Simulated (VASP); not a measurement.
# RbAsF6 (R-3) in VASP: single point with PBEsol

Aim: the single point of RbAsF6 with PBEsol.

All numbers are computed with VASP 6.6.1; they aren't measurements. Logs are shortened: lines on timing, memory, paths and dates and some standing lists are left out, and cuts for length are marked.

## (1) The cell of the first run

Symmetry: R-3, No. 148, trigonal system. The conventional cell has a = 7.435 Å, b = 7.435 Å, c = 7.428 Å, α = 90.00°, β = 90.00°, γ = 120.00°. Rb (site symmetry -3) has 12 F at 2.94 to 3.05 Å and 2 As at 3.71 Å within 3.9 Å. Within 2.3 Å of As (site symmetry -3) lie 6 F at 1.75 Å. F (site symmetry 1) has 1 As at 1.75 Å within 2.3 Å.

## (2) Single point, PBEsol

Input file INCAR:

```
PREC = Accurate ; ENCUT = 600
EDIFF = 1E-6 ; ISMEAR = 0
SIGMA = 0.01 ; LREAL = False
LASPH = True ; NELM = 120
ALGO = Normal ; ISIF = 2
LWAVE = False ; LCHARG = False
GGA = PS ; NBANDS = 38
GGA_COMPAT = False
```

Input file KPOINTS:

```
regular mesh
0
Gamma
  3 3 3
```

Input file POSCAR:

```
RbAsF6
1.0
    3.7174590000      2.1462760000      2.4758800000
   -3.7174590000      2.1462760000      2.4758800000
    0.0000000000     -4.2925520000      2.4758800000
Rb As F
1 1 6
Direct
    0.5000000000      0.5000000000      0.5000000000
    0.0000000000      0.0000000000      0.0000000000
    0.0774150000      0.7120120000      0.7996120000
    0.7996120000      0.0774150000      0.7120120000
    0.2879880000      0.2003880000      0.9225850000
    0.2003880000      0.9225850000      0.2879880000
    0.9225850000      0.2879880000      0.2003880000
    0.7120120000      0.7996120000      0.0774150000
```

Potentials or basis: VASP PAW PBE potentials, release 64 (Rb_sv, As, F).

Run with:

```
$ cat potpaw_PBE.64/Rb_sv/POTCAR potpaw_PBE.64/As/POTCAR potpaw_PBE.64/F/POTCAR > POTCAR
$ mpirun -np 1 vasp_std > vasp.out
```

OUTCAR:

```text
PREC = Accurate
   ENCUT = 600
   EDIFF = 1E-6
   ISMEAR = 0
   LREAL = False
   LASPH = True
   NELM = 120
   ISIF = 2
   GGA = PS

 ion  position               nearest neighbor table
   1  0.500  0.500  0.500-   4 2.94   6 2.94   3 2.94   7 2.94   5 2.94   8 2.94   3 3.05   7 3.05
                             6 3.05   4 3.05   8 3.05   5 3.05   2 3.71   2 3.71
   2  0.000  0.000  0.000-   3 1.75   7 1.75   6 1.75   4 1.75   5 1.75   8 1.75   1 3.71   1 3.71

   3  0.077  0.712  0.800-   2 1.75   1 2.94   1 3.05
   4  0.800  0.077  0.712-   2 1.75   1 2.94   1 3.05
   5  0.288  0.200  0.923-   2 1.75   1 2.94   1 3.05
   6  0.200  0.923  0.288-   2 1.75   1 2.94   1 3.05
   7  0.923  0.288  0.200-   2 1.75   1 2.94   1 3.05
   8  0.712  0.800  0.077-   2 1.75   1 2.94   1 3.05

  LATTYP: Found a trigonal (rhomboedric) cell.
 ALAT       =     4.9553994652
 COS(alpha) =    -0.1255506190

  Lattice vectors:

 A1 = (   3.7174590000,   2.1462760000,   2.4758800000)
 A2 = (  -3.7174590000,   2.1462760000,   2.4758800000)
 A3 = (   0.0000000000,  -4.2925520000,   2.4758800000)

Analysis of symmetry for initial positions (statically):
=====================================================================
 Subroutine PRICEL returns:
 Original cell was already a primitive cell.

 Routine SETGRP: Setting up the symmetry group for a
 trigonal (rhombohedral) supercell.

 Subroutine GETGRP returns: Found  6 space group operations
 (whereof  6 operations were pure point group operations)
 out of a pool of 12 trial point group operations.

The static configuration has the point symmetry S_6 .

Analysis of symmetry for dynamics (positions and initial velocities):
=====================================================================
 Subroutine PRICEL returns:
 Original cell was already a primitive cell.

 Routine SETGRP: Setting up the symmetry group for a
 trigonal (rhombohedral) supercell.

 Subroutine GETGRP returns: Found  6 space group operations
 (whereof  6 operations were pure point group operations)
 out of a pool of 12 trial point group operations.

The dynamic configuration has the point symmetry S_6 .

 Subroutine INISYM returns: Found  6 space group operations
 (whereof  6 operations are pure point group operations),
 and found     1 'primitive' translations

[... 89 lines left out ...]
   EDIFFG = 0.1E-04   stopping-criterion for IOM
   NSW    =      0    number of steps for IOM
   IBRION =     -1    ionic relax: 0-MD 1-quasi-New 2-CG
   NFREE  =      0    steps in history (QN), initial steepest desc. (CG)
   ISIF   =      2    stress and relaxation
   ISYM   =      2    0-nonsym 1-usesym 2-fastsym
   POTIM  = 0.5000    time-step for ionic-motion
   TEBEG  =    0.0;   TEEND  =   0.0 temperature during run
   PSTRESS=    0.0 pullay stress
   NELECT =      56.0000    total number of electrons
   NUPDOWN=      -1.0000    fix difference up-down
   EMIN   =  10.00;   EMAX   =-10.00  energy-range for DOS
   EFERMI =   0.00;   METHOD = LEGACY
   ISMEAR =     0;   SIGMA  =   0.01  broadening in eV -4-tet -1-fermi 0-gaus
   EFERMI_NEDOS =   21; number of points for ismear=-14 and -15
   IALGO  =     38    algorithm
   IMIX   =      4    mixing-type and parameters
     AMIX     =   0.40;   BMIX     =  1.00
     AMIX_MAG =   1.60;   BMIX_MAG =  1.00
  volume/ion in A,a.u.               =      14.82        99.98
  Fermi-wavevector in a.u.,A,eV,Ry     =   1.275068  2.409529 22.120326  1.625798
  Thomas-Fermi vector in A             =   2.407801
   LORBIT       =      0    0 simple, 1 ext, 2 COOP (PROOUT), +10 PAW based schemes
   GGA     = PS    functional components
   LHFCALC =     F    Hartree Fock is set to
   AEXX    =    0.0000 exact exchange contribution
   IVDW    =     0    specifies the selected vdW correction
   LEPSILON=     F    determine dielectric tensor
   LRPA    =     F    only Hartree local field effects (RPA)
 non-spin polarized calculation
 Gauss-broadening in eV      SIGMA  =   0.01
  energy-cutoff  :      600.00
  volume of cell :      118.53
 maximum number of plane-waves:      3975
   NGX = 19   NGY = 19   NGZ = 19

 number of electron      55.9999940 magnetization

 Free energy of the ion-electron system (eV)
  ---------------------------------------------------
  ext. energy  EPLUGINS =         0.00000000
  ---------------------------------------------------
  free energy    TOTEN  =       -37.42514640 eV

  energy without entropy =      -37.42514640  energy(sigma->0) =      -37.42514640

 E-fermi :  -2.8814     XC(G=0):  -9.0415

 val. band max:       -2.9271783757   @ k =   0.0000   0.0000   0.0000
 cond. band min:       2.6416297825   @ k =   0.0000   0.0000   0.0000
 fundamental gap:      5.5688081582
 Fermi energy:        -2.8814352583

 k-point     1 :       0.0000    0.0000    0.0000
  band No.  band energies     occupation
      1     -25.3537      2.00000
      2     -24.4584      2.00000
      3     -23.6274      2.00000
      4     -23.5957      2.00000
      5     -23.5957      2.00000
      6     -22.8424      2.00000
[... 235 lines left out ...]
     37      10.4272      0.00000
     38      10.8758      0.00000

------------------------ aborting loop because EDIFF is reached ----------------------------------------

  FORCE on cell =-STRESS in cart. coord.  units (eV):
  Direction    XX          YY          ZZ          XY          YZ          ZX
  --------------------------------------------------------------------------------------
  -------------------------------------------------------------------------------------
  Total        1.8897006      1.8897007      2.0654628     -0.0000000      0.0000000      0.0000000
  in kB       25.5441223     25.5441234     27.9199965     -0.0000005      0.0000000      0.0000000
  external PRESSURE =      26.3360808 kB  Pullay stress =       0.0000000 kB

 VOLUME and BASIS-vectors are now :
 -----------------------------------------------------------------------------
  energy-cutoff  :      600.00
  volume of cell :      118.53
      direct lattice vectors                 reciprocal lattice vectors
     3.717459000  2.146276000  2.475880000     0.134500475  0.077653884  0.134632265
    -3.717459000  2.146276000  2.475880000    -0.134500475  0.077653884  0.134632265
     0.000000000 -4.292552000  2.475880000     0.000000000 -0.155307767  0.134632265

 POSITION                                       TOTAL-FORCE (eV/Angst)
 -----------------------------------------------------------------------------------
      0.00000      0.00000      3.71382        -0.000000      0.000000     -0.000000
      0.00000      0.00000      0.00000        -0.000000      0.000000      0.000000
     -2.35909     -1.73805      3.93427         0.343015      0.106646     -0.282104
      2.68474     -1.17401      3.93427        -0.263865      0.243737     -0.282104
      0.32565     -2.91205      3.49337         0.079149      0.350382      0.282104
     -2.68474      1.17401      3.49337         0.263865     -0.243737      0.282104
      2.35909      1.73805      3.49337        -0.343015     -0.106646      0.282104
     -0.32565      2.91205      3.93427        -0.079149     -0.350382     -0.282104
 -----------------------------------------------------------------------------------
    total drift:                               -0.000000     -0.000000      0.000000

  FREE ENERGIE OF THE ION-ELECTRON SYSTEM (eV)
  ---------------------------------------------------
  free  energy   TOTEN  =       -37.4251464015 eV

  energy  without entropy=      -37.4251464015  energy(sigma->0) =      -37.42514640
```

stdout:

```text
POSCAR found type information on POSCAR RbAsF
 POSCAR found :  3 types and       8 ions
 scaLAPACK will be used
 -----------------------------------------------------------------------------
|                                                                             |
|                                                                             |
|     You enforced a specific xc type in the INCAR file but a different       |
|     I HOPE YOU KNOW WHAT YOU ARE DOING!                                     |
|                                                                             |
 -----------------------------------------------------------------------------

 LDA part: xc-table for (Slater+PW92), standard interpolation
 POSCAR, INCAR and KPOINTS ok, starting setup
 FFT: planning ... GRIDC
 FFT: planning ... GRID_SOFT
 FFT: planning ... GRID
 WAVECAR not read
 entering main loop
```

Run time: 35 s. Hardware: 1 thread of Intel Xeon 8259CL, shared host; peak memory 0.25 GiB.

What came out:

- Free energy: -37.4251 eV
- Pressure: 2.6 GPa
- Largest force: 0.457 eV/Å
- Band gap on the k mesh: 5.57 eV, direct

Forces in eV/Å, atoms in the order of the input:
```
Rb   0.000  0.000  0.000
As   0.000  0.000  0.000
F    0.343  0.107 -0.282
F   -0.264  0.244 -0.282
F    0.079  0.350  0.282
F    0.264 -0.244  0.282
F   -0.343 -0.107  0.282
F   -0.079 -0.350 -0.282
```

Stress tensor (GPa, compression positive):
```
2.55 0.00 0.00
0.00 2.55 0.00
0.00 0.00 2.79
```

Caveat: the k points lie up to 0.43 Å⁻¹ apart; the PAW data sets were made with another functional, which shifts forces and pressure a little. Expect the measured gap to be larger: semilocal functionals such as PBEsol lack the derivative discontinuity.
